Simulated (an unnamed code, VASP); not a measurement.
# KRbBr2 in two plane-wave programs, part 2 of 2

Wanted: the spread between two codes on one cell, functional and k mesh. The cell is invented: As first built, before any earlier steps moved the atoms: it takes the KRbCl2 structure with some of its atoms replaced by other elements, volume scaled by an estimate. It may not be a known or stable phase. The cell comes out of the VASP series on this material, whose earlier steps may have relaxed, scaled or displaced it; both programs get it as it stands.

VASP 6.6.1 and the unnamed code.

So far. Step 2 (VASP: single point, PBEsol): The run ends at a pressure of 0.00 GPa, with forces up to 0.0094 eV/Å. Step 3 (unnamed code: single point, PBEsol): The run ends at a pressure of -0.02 GPa, with forces up to 0.0085 eV/Å.

### Step 7. VASP: band structure, PBEsol

Level of this step: PBEsol; plane waves and PAW (Rb_sv, Br, K_sv); invented cell (VASP).

The same cell, functional, mesh and smearing now go to VASP, with its own data sets and cutoff.

INCAR

```
SYSTEM = KRbBr2
PREC = Accurate
ENCUT = 400
EDIFF = 1E-06
NELM = 100
ISMEAR = 0
SIGMA = 0.05
LREAL = .FALSE.
ALGO = Normal
GGA = PS
NBANDS = 30
LORBIT = 11
LWAVE = .FALSE.
LCHARG = .FALSE.
KPAR = 2
```

POSCAR

```
KRbBr2
1.0
    2.3665265569      1.3663149057      7.7519669447
   -2.3665265569      1.3663149057      7.7519669447
    0.0000000000     -2.7326298115      7.7519669447
Rb Br K
1 2 1
Direct
    0.5000000000      0.5000000000      0.5000000000
    0.7459465853      0.7459465853      0.7459465853
    0.2540534147      0.2540534147      0.2540534147
    0.0000000000      0.0000000000      0.0000000000
```

KPOINTS

```
Automatic mesh
0
Gamma
6 6 6
0 0 0
```

KPOINTS_OPT

```
Line mode
16
Line-mode
Reciprocal
  0.00000000   0.00000000   0.00000000 GAMMA
  0.50000000   0.00000000   0.00000000 L

  0.50000000   0.00000000   0.00000000 L
  0.50000000   0.18737697  -0.18737697 B1

  0.81262303   0.50000000   0.18737697 B
  0.50000000   0.50000000   0.50000000 Z

  0.50000000   0.50000000   0.50000000 Z
  0.00000000   0.00000000   0.00000000 GAMMA

  0.00000000   0.00000000   0.00000000 GAMMA
  0.34368849   0.00000000  -0.34368849 X

  0.65631151   0.34368849   0.00000000 Q
  0.50000000   0.50000000   0.00000000 F

  0.50000000   0.50000000   0.00000000 F
  0.65631151   0.65631151   0.18737697 P1

  0.65631151   0.65631151   0.18737697 P1
  0.50000000   0.50000000   0.50000000 Z

  0.50000000   0.00000000   0.00000000 L
  0.81262303   0.34368849   0.34368849 P
```

The projector-augmented-wave data sets are Rb_sv, Br and K_sv (PBE family, release 64).

On the command line:

```sh
$ mpirun -np 2 vasp_std
```

Numbers of over 12 decimals in the logs are rounded to 6 here.

Output:

```text
[banner, memory and clock lines left out]
running    2 mpi-ranks, on    1 nodes
[...]
[... a notice as in an earlier step ...]

 LDA part: xc-table for (Slater+PW92), standard interpolation
 POSCAR, INCAR and KPOINTS ok, starting setup
[...]
entering main loop
       N       E                     dE             d eps       ncg     rms          rms(c)
DAV:   1     0.177820353088E+03    0.17782E+03   -0.11413E+04  1920   0.752E+02
DAV:   2     0.699323627086E+00   -0.17712E+03   -0.16770E+03  2420   0.197E+02
DAV:   3    -0.128832352664E+02   -0.13583E+02   -0.13512E+02  2970   0.495E+01
DAV:   4    -0.131711050750E+02   -0.28787E+00   -0.28731E+00  2832   0.638E+00
[...]
DAV:  12    -0.128060945596E+02   -0.10856E-04   -0.10397E-05  2238   0.150E-02    0.345E-03
DAV:  13    -0.128060960790E+02   -0.15194E-05   -0.80116E-07  2252   0.371E-03    0.187E-03
DAV:  14    -0.128060969021E+02   -0.82310E-06   -0.10191E-06  1982   0.406E-03
   1 F= -.12806097E+02 E0= -.12806097E+02  d E =-.460978E-20
 Start KPOINTS_OPT (optional k-point list driver)
k-point batch [1-32\144]
       N       E                     dE             ncg
DAV:   1    -0.475972865672E+04   -0.22366E+05     1920
DAV:   2    -0.102166515245E+05   -0.54569E+04     2426
DAV:   3    -0.106506496649E+05   -0.43400E+03     3072
DAV:   4    -0.106604436491E+05   -0.97940E+01     2832
DAV:   5    -0.106605674595E+05   -0.12381E+00     2746
DAV:   6    -0.106605684970E+05   -0.10375E-02     2752
DAV:   7    -0.106605685259E+05   -0.28966E-04     2808
DAV:   8    -0.106605685262E+05   -0.27386E-06     2006
[...]
k-point batch [129-144\144]
       N       E                     dE             ncg
DAV:   1     0.435978238474E+04   -0.14023E+05      960
DAV:   2     0.164390535684E+04   -0.27159E+04     1178
DAV:   3     0.142643879160E+04   -0.21747E+03     1528
DAV:   4     0.142133778444E+04   -0.51010E+01     1444
DAV:   5     0.142127301606E+04   -0.64768E-01     1418
DAV:   6     0.142127252953E+04   -0.48653E-03     1420
DAV:   7     0.142127251872E+04   -0.10811E-04     1394
DAV:   8     0.142127251863E+04   -0.90428E-07     1036
```

Parts of OUTCAR (step 7):

```text
  Total        0.0013389      0.0013389     -0.0087416      0.0000000      0.0000000      0.0000000
  in kB        0.0142636      0.0142636     -0.0931272      0.0000000      0.0000000      0.0000000
  external PRESSURE =      -0.0215333 kB  Pullay stress =       0.0000000 kB

 POSITION                                       TOTAL-FORCE (eV/Angst)
 -----------------------------------------------------------------------------------
      0.00000     -0.00000     11.62795         0.000000      0.000000     -0.000000
      0.00000     -0.00000     17.34766         0.000000     -0.000000      0.009465
      0.00000     -0.00000      5.90824         0.000000      0.000000     -0.009465
      0.00000      0.00000      0.00000         0.000000      0.000000     -0.000000
 -----------------------------------------------------------------------------------
    total drift:                                0.000000      0.000000      0.000000

  FREE ENERGIE OF THE ION-ELECTRON SYSTEM (eV)
  ---------------------------------------------------
  free  energy   TOTEN  =       -12.8060969021 eV

  energy  without entropy=      -12.8060969021  energy(sigma->0) =      -12.80609690

[... 1 part as in an earlier step ...]

[... 2 further parts left out ...]
[key lines of the parts left out:]
E-fermi :  -1.4655
```

Spin-orbit coupling is off here; it would split degenerate levels, and it lifts a valence top of Br p states by about 0.1 eV.

### Step 8. Side by side

Both answers:

```tsv
quantity	unnamed code	VASP	difference
pressure (GPa)	-0.02	0.00	-0.02
gap over the path points (eV)	4.258	4.255	+0.003
```

Levels at points of the path, from each program's valence-band top (eV; 4 filled, then empty):

```tsv
k (reciprocal lattice)	unnamed code	VASP
0.000 0.000 0.000	-0.37 -0.01 -0.01 0.00 4.26 6.57 7.18	-0.37 -0.01 -0.01 0.00 4.26 6.56 7.17
0.133 0.000 0.000	-0.36 -0.24 -0.05 -0.05 4.66 6.68 7.10	-0.37 -0.24 -0.05 -0.05 4.66 6.68 7.09
0.300 0.000 0.000	-0.49 -0.36 -0.21 -0.16 5.78 6.50 6.95	-0.49 -0.36 -0.21 -0.17 5.78 6.50 6.95
0.467 0.000 0.000	-0.50 -0.35 -0.33 -0.25 6.25 6.60 7.10	-0.51 -0.36 -0.33 -0.25 6.25 6.60 7.09
0.500 0.037 -0.037	-0.49 -0.37 -0.33 -0.27 6.33 6.68 7.21	-0.49 -0.37 -0.33 -0.27 6.32 6.67 7.21
0.500 0.100 -0.100	-0.45 -0.44 -0.38 -0.33 6.78 7.04 7.20	-0.45 -0.44 -0.38 -0.33 6.77 7.04 7.19
0.500 0.162 -0.162	-0.53 -0.47 -0.38 -0.31 6.81 6.90 7.47	-0.53 -0.47 -0.38 -0.32 6.81 6.89 7.47
0.771 0.500 0.229	-0.54 -0.43 -0.30 -0.28 6.46 6.53 7.54	-0.54 -0.43 -0.30 -0.28 6.46 6.53 7.54
0.667 0.500 0.333	-0.33 -0.29 -0.23 -0.20 6.22 6.43 6.49	-0.33 -0.29 -0.23 -0.20 6.21 6.43 6.48
0.563 0.500 0.437	-0.23 -0.23 -0.17 -0.17 5.62 5.75 6.75	-0.23 -0.23 -0.18 -0.17 5.61 5.75 6.75
```

Among the levels compared (up to four filled and three empty ones at each point), filled levels agree within 2 meV and empty ones within 6 meV. The unnamed code's pressure holds a Pulay correction of 0.01 GPa; VASP's holds none.

### Step 9. Summary of results

```yaml
difference_in_gap_on_the_k_mesh_single_point_pbesol: 0.0028 eV
difference_in_gap_over_the_path_points_band_structure_pbesol: 0.0028 eV
```

What this shows: The difference in gap over the path points is 0.0028 eV (band structure, PBEsol), within the 0.08 eV picked in this series as the mark of a large difference. For single point, PBEsol: no further run halves the difference in gap on the k mesh; only the unnamed code's side was varied. The all-electron run, which needs no data set, lies 0.0031 eV from VASP and 3.2e-4 eV from the unnamed code's PAW result, so it sides with the unnamed code. How closely two codes agree says nothing of how well the functional describes the real material.

[Lines on the potential files, build, host, timing and source positions are cut from VASP's logs without a mark.]

[Logs are printed without paths, hosts, clocks, repeated set-up lines and the standing remarks that a program may print on its own settings, such as how far it seeks lower states.]

[Hosts, paths, dates, database ids (printed as entryN), source tags and the programs' standing remarks are cut or masked in the printed files.]
